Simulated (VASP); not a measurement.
# MgTl (Cmmm) in VASP: a series of runs

Runs on MgTl. Level: PBEsol. Tasks: single point.

Program: VASP 6.6.1. These are calculated values, not measurements. Logs are shortened: lines on timing, memory, paths and dates and some standing lists are left out, and cuts for length are marked.

### Step 1. The cell of the first run

It takes space group Cmmm (No. 65, orthorhombic). The conventional cell has a = 4.755 Å, b = 5.526 Å, c = 3.635 Å, α = 90.00°, β = 90.00°, γ = 90.00°. Within 3.9 Å of Mg (site symmetry mmm) lie 8 Tl at 2.99 to 3.31 Å and 6 Mg at 3.63 to 3.65 Å. Within 3.9 Å of Tl (site symmetry mmm) lie 8 Mg at 2.99 to 3.31 Å and 6 Tl at 3.63 to 3.65 Å.

### Step 2. Single point, PBEsol (strain -0.1500 x Voigt [0, 0, 0, 1, 0, 0])

INCAR reads:

```
SYSTEM = MgTl
ALGO     = Fast           ! electronic algorithm
EDIFF    = 1E-7           ! SCF threshold, eV
ENCUT    = 520            ! plane-wave cutoff, eV
GGA      = PS             ! functional
ISIF     = 2              ! what is computed and relaxed
ISMEAR   = 0              ! smearing method
LASPH    = .TRUE.         ! aspherical terms in the spheres
LCHARG   = .TRUE.         ! write CHGCAR
LELF     = .TRUE.         ! ELF
LREAL    = .FALSE.        ! projectors in reciprocal space
LVHAR    = .TRUE.       
LWAVE    = .FALSE.        ! write WAVECAR
NBANDS   = 14             ! bands
NELM     = 80             ! most SCF steps
PREC     = Accurate       ! precision mode
SIGMA    = 0.15           ! smearing width, eV
```

KPOINTS reads:

```
k-points
0
G
  14 14 14
  0 0 0
```

POSCAR reads:

```
MgTl
1.0
    3.6350000000      0.0000000000      0.0000000000
    0.0000000000      3.6350000000     -0.2726250000
    0.0000000000     -0.2726250000      3.6350000000
Mg Tl
1 1
Direct
    0.0000000000      0.0000000000      0.0000000000
    0.5000000000      0.5000000000      0.5000000000
```

Potentials or basis: VASP PAW PBE potentials, release 64 (Mg, Tl_d).

Started as:

```console
$ cat potpaw_PBE.64/Mg/POTCAR potpaw_PBE.64/Tl_d/POTCAR > POTCAR
$ mpirun -np 1 vasp_std > vasp.out
```

OUTCAR:

```text
SYSTEM = MgTl
   EDIFF = 1E-7
   ENCUT = 520
   GGA = PS
   ISIF = 2
   ISMEAR = 0
   LASPH = .TRUE.
   LREAL = .FALSE.
   NELM = 80
   PREC = Accurate

 ion  position               nearest neighbor table
   1  0.000  0.000  0.000-   2 2.99   2 2.99   2 2.99   2 2.99   2 3.31   2 3.31   2 3.31   2 3.31

   2  0.500  0.500  0.500-   1 2.99   1 2.99   1 2.99   1 2.99   1 3.31   1 3.31   1 3.31   1 3.31

  LATTYP: Found a base centered orthorhombic cell.
 ALAT       =     4.7551163268
 B/A-ratio  =     1.1621621622
 C/A-ratio  =     0.7644397634

  Lattice vectors:

 A1 = (   0.0000000000,   3.6350000000,  -0.2726250000)
 A2 = (   0.0000000000,  -0.2726250000,   3.6350000000)
 A3 = (   3.6350000000,   0.0000000000,   0.0000000000)

Analysis of symmetry for initial positions (statically):
=====================================================================
 Subroutine PRICEL returns:
 Original cell was already a primitive cell.

 Routine SETGRP: Setting up the symmetry group for a
 base centered orthorhombic supercell.

 Subroutine GETGRP returns: Found  8 space group operations
 (whereof  8 operations were pure point group operations)
 out of a pool of  8 trial point group operations.

The static configuration has the point symmetry D_2h.

Analysis of symmetry for dynamics (positions and initial velocities):
=====================================================================
 Subroutine PRICEL returns:
 Original cell was already a primitive cell.

 Routine SETGRP: Setting up the symmetry group for a
 base centered orthorhombic supercell.

 Subroutine GETGRP returns: Found  8 space group operations
 (whereof  8 operations were pure point group operations)
 out of a pool of  8 trial point group operations.

The dynamic configuration has the point symmetry D_2h.

 Subroutine INISYM returns: Found  8 space group operations
 (whereof  8 operations are pure point group operations),
 and found     1 'primitive' translations

----------------------------------------------------------------------------------------

                                     Primitive cell

  volume of cell :      47.7599

  direct lattice vectors                    reciprocal lattice vectors
     3.635000000  0.000000000  0.000000000     0.275103164  0.000000000  0.000000000
     0.000000000  3.635000000 -0.272625000     0.000000000  0.276659373  0.020749453
     0.000000000 -0.272625000  3.635000000     0.000000000  0.020749453  0.276659373

[... 94 lines left out ...]
   NELECT =      15.0000    total number of electrons
   NUPDOWN=      -1.0000    fix difference up-down
   EMIN   =  10.00;   EMAX   =-10.00  energy-range for DOS
   EFERMI =   0.00;   METHOD = LEGACY
   ISMEAR =     0;   SIGMA  =   0.15  broadening in eV -4-tet -1-fermi 0-gaus
   EFERMI_NEDOS =   21; number of points for ismear=-14 and -15
   IALGO  =     68    algorithm
   IMIX   =      4    mixing-type and parameters
     AMIX     =   0.40;   BMIX     =  1.00
     AMIX_MAG =   1.60;   BMIX_MAG =  1.00
  volume/ion in A,a.u.               =      23.88       161.15
  Fermi-wavevector in a.u.,A,eV,Ry     =   1.112801  2.102889 16.848443  1.238326
  Thomas-Fermi vector in A             =   2.249379
   LORBIT       =      0    0 simple, 1 ext, 2 COOP (PROOUT), +10 PAW based schemes
   GGA     = PS    functional components
   LHFCALC =     F    Hartree Fock is set to
   AEXX    =    0.0000 exact exchange contribution
   IVDW    =     0    specifies the selected vdW correction
   LEPSILON=     F    determine dielectric tensor
   LRPA    =     F    only Hartree local field effects (RPA)
 non-spin polarized calculation
 RMM-DIIS sequential band-by-band and
 Gauss-broadening in eV      SIGMA  =   0.15
  energy-cutoff  :      520.00
  volume of cell :       47.76
 maximum number of plane-waves:      1308
 NGX is ok and might be reduce to    28
   NGX = 13   NGY = 13   NGZ = 13

 number of electron      14.9999997 magnetization

 Free energy of the ion-electron system (eV)
  ---------------------------------------------------
  ext. energy  EPLUGINS =         0.00000000
  ---------------------------------------------------
  free energy    TOTEN  =        -4.49907281 eV

  energy without entropy =       -4.49118795  energy(sigma->0) =       -4.49513038

 E-fermi :   5.4950     XC(G=0):  -9.8598

 val. band max:        5.4938759509   @ k =   0.1429   0.1429   0.0714
 cond. band min:       5.5056574507   @ k =   0.3571   0.2143   0.1429
 fundamental gap:      0.0117814998
 Fermi energy:         5.4949957828

 k-point     1 :       0.0000    0.0000    0.0000
  band No.  band energies     occupation
      1      -6.2890      2.00000
      2      -6.2639      2.00000
      3      -5.9915      2.00000
      4      -5.9505      2.00000
      5      -5.8861      2.00000
      6      -4.1359      2.00000
      7       7.5908      0.00000
      8       7.8832      0.00000
      9       8.5937      0.00000
     10       9.0891      0.00000
     11      10.8206      0.00000
     12      10.9606      0.00000
     13      16.2695      0.00000
     14      18.3669      0.00000
[... 377 lines left out ...]
      1      -6.1961      2.00000
      2      -6.1556      2.00000
      3      -6.0249      2.00000
      4      -5.9841      2.00000
      5      -5.9480      2.00000
      6      -1.7170      2.00000
      7       0.8713      2.00000
      8       7.8767      0.00000
      9       9.8021      0.00000
     10      10.6752      0.00000
     11      12.2057      0.00000
     12      13.1131      0.00000
     13      13.2861      0.00000
     14      15.4367      0.00000

 [... further k-points ...]

------------------------ aborting loop because EDIFF is reached ----------------------------------------

  FORCE on cell =-STRESS in cart. coord.  units (eV):
  Direction    XX          YY          ZZ          XY          YZ          ZX
  --------------------------------------------------------------------------------------
  -------------------------------------------------------------------------------------
  Total       -0.0214656      0.0221837      0.0221837      0.0000000      0.4909556      0.0000000
  in kB       -0.7200963      0.7441845      0.7441845      0.0000000     16.4698400      0.0000000
  external PRESSURE =       0.2560909 kB  Pullay stress =       0.0000000 kB

 VOLUME and BASIS-vectors are now :
 -----------------------------------------------------------------------------
  energy-cutoff  :      520.00
  volume of cell :       47.76
      direct lattice vectors                 reciprocal lattice vectors
     3.635000000  0.000000000  0.000000000     0.275103164  0.000000000  0.000000000
     0.000000000  3.635000000 -0.272625000     0.000000000  0.276659373  0.020749453
     0.000000000 -0.272625000  3.635000000     0.000000000  0.020749453  0.276659373

 POSITION                                       TOTAL-FORCE (eV/Angst)
 -----------------------------------------------------------------------------------
      0.00000      0.00000      0.00000         0.000000     -0.000000      0.000000
      1.81750      1.68119      1.68119         0.000000      0.000000      0.000000
 -----------------------------------------------------------------------------------
    total drift:                                0.000000      0.000000      0.000000

  FREE ENERGIE OF THE ION-ELECTRON SYSTEM (eV)
  ---------------------------------------------------
  free  energy   TOTEN  =        -4.4990728080 eV

  energy  without entropy=       -4.4911879500  energy(sigma->0) =       -4.49513038
```

stdout:

```text
POSCAR found type information on POSCAR MgTl
 POSCAR found :  2 types and       2 ions
 scaLAPACK will be used
 -----------------------------------------------------------------------------
|                                                                             |
|                                                                             |
|     You enforced a specific xc type in the INCAR file but a different       |
|     I HOPE YOU KNOW WHAT YOU ARE DOING!                                     |
|                                                                             |
 -----------------------------------------------------------------------------

 LDA part: xc-table for (Slater+PW92), standard interpolation
 POSCAR, INCAR and KPOINTS ok, starting setup
 FFT: planning ... GRIDC
 FFT: planning ... GRID_SOFT
 FFT: planning ... GRID
 WAVECAR not read
 entering main loop
```

Wall time 7.1 min (1 thread of Oxide Virtual Turin-like, shared host); peak memory 0.4 GiB.

Results:

* Free energy: -4.4991 eV
* Pressure: 0.0 GPa
* Band gap on the k mesh: zero (an odd number of electrons rules out a gap without spin polarisation)

Stress tensor (GPa, compression positive):
```
-0.07  0.00  0.00
 0.00  0.07  1.65
 0.00  1.65  0.07
```

Caveat: the cell differs from its parent crystal (strain -0.1500 x Voigt [0, 0, 0, 1, 0, 0]); the PAW data sets were made with another functional, which shifts forces and pressure a little; spin-orbit coupling is left out, which moves the levels of the heavy elements.

### Step 3. Single point, PBEsol (strain +0.1125 x Voigt [0, 0, 0, 1, 0, 0])

INCAR reads:

```
SYSTEM = MgTl
PREC = Accurate
ENCUT = 520
EDIFF = 1E-6
ISMEAR = 0
SIGMA = 0.15
LREAL = .False.
LASPH = .True.
NELM = 60
ALGO = Fast
ISIF = 2
LWAVE = .False.
LCHARG = .False.
GGA = PS
NBANDS = 14
```

KPOINTS reads:

```
Automatic mesh
0
Gamma
  14 14 14
  0 0 0
```

POSCAR reads:

```
MgTl
1.0
    3.6350000000      0.0000000000      0.0000000000
    0.0000000000      3.6350000000      0.2044687500
    0.0000000000      0.2044687500      3.6350000000
Mg Tl
1 1
Direct
    0.0000000000      0.0000000000      0.0000000000
    0.5000000000      0.5000000000      0.5000000000
```

Potentials or basis: VASP PAW PBE potentials, release 64 (Mg, Tl_d).

Started as:

```console
$ cat potpaw_PBE.64/Mg/POTCAR potpaw_PBE.64/Tl_d/POTCAR > POTCAR
$ mpirun -np 1 vasp_std > vasp.out
```

It took 6.5 min on 1 thread of Oxide Virtual Turin-like, shared host; peak memory 0.4 GiB.

It converged, with:

```
Free energy            : -4.5144 eV
Pressure               : -0.3 GPa
Band gap on the k mesh : zero (an odd number of electrons rules out a gap without spin polarisation)
```

Stress tensor (GPa, compression positive):
```
-0.43  0.00  0.00
 0.00 -0.25 -1.12
 0.00 -1.12 -0.25
```

Levels at points of the mesh, in eV from the Fermi level:
| k point | band 6 | band 7 | band 8 | band 9 | band 10 | band 11 |
| --- | --- | --- | --- | --- | --- | --- |
| (0.00, 0.00, 0.00) | -9.62 | 2.14 | 2.40 | 2.90 | 3.52 | 5.30 |
| (0.50, 0.00, 0.00) | -7.40 | -4.90 | 4.34 | 5.15 | 6.10 | 6.14 |
| (0.00, 0.50, 0.00) | -7.39 | -4.87 | 4.15 | 4.65 | 5.46 | 6.37 |
| (0.50, 0.50, 0.00) | -5.49 | -2.58 | -2.58 | -0.20 | 6.55 | 7.30 |
| (0.00, 0.50, 0.50) | -5.62 | -2.96 | -2.11 | 0.00 | 6.74 | 8.30 |
| (0.50, 0.50, 0.50) | -3.80 | -0.65 | -0.52 | 0.16 | 1.61 | 2.31 |

Caveat: the cell differs from its parent crystal (strain +0.1125 x Voigt [0, 0, 0, 1, 0, 0]); the PAW data sets were made with another functional, which shifts forces and pressure a little; spin-orbit coupling is left out, which moves the levels of the heavy elements.

(Continued in part 2 of 2.)

The gap in the log of VASP goes by the Fermi energy; the results here count the filled bands.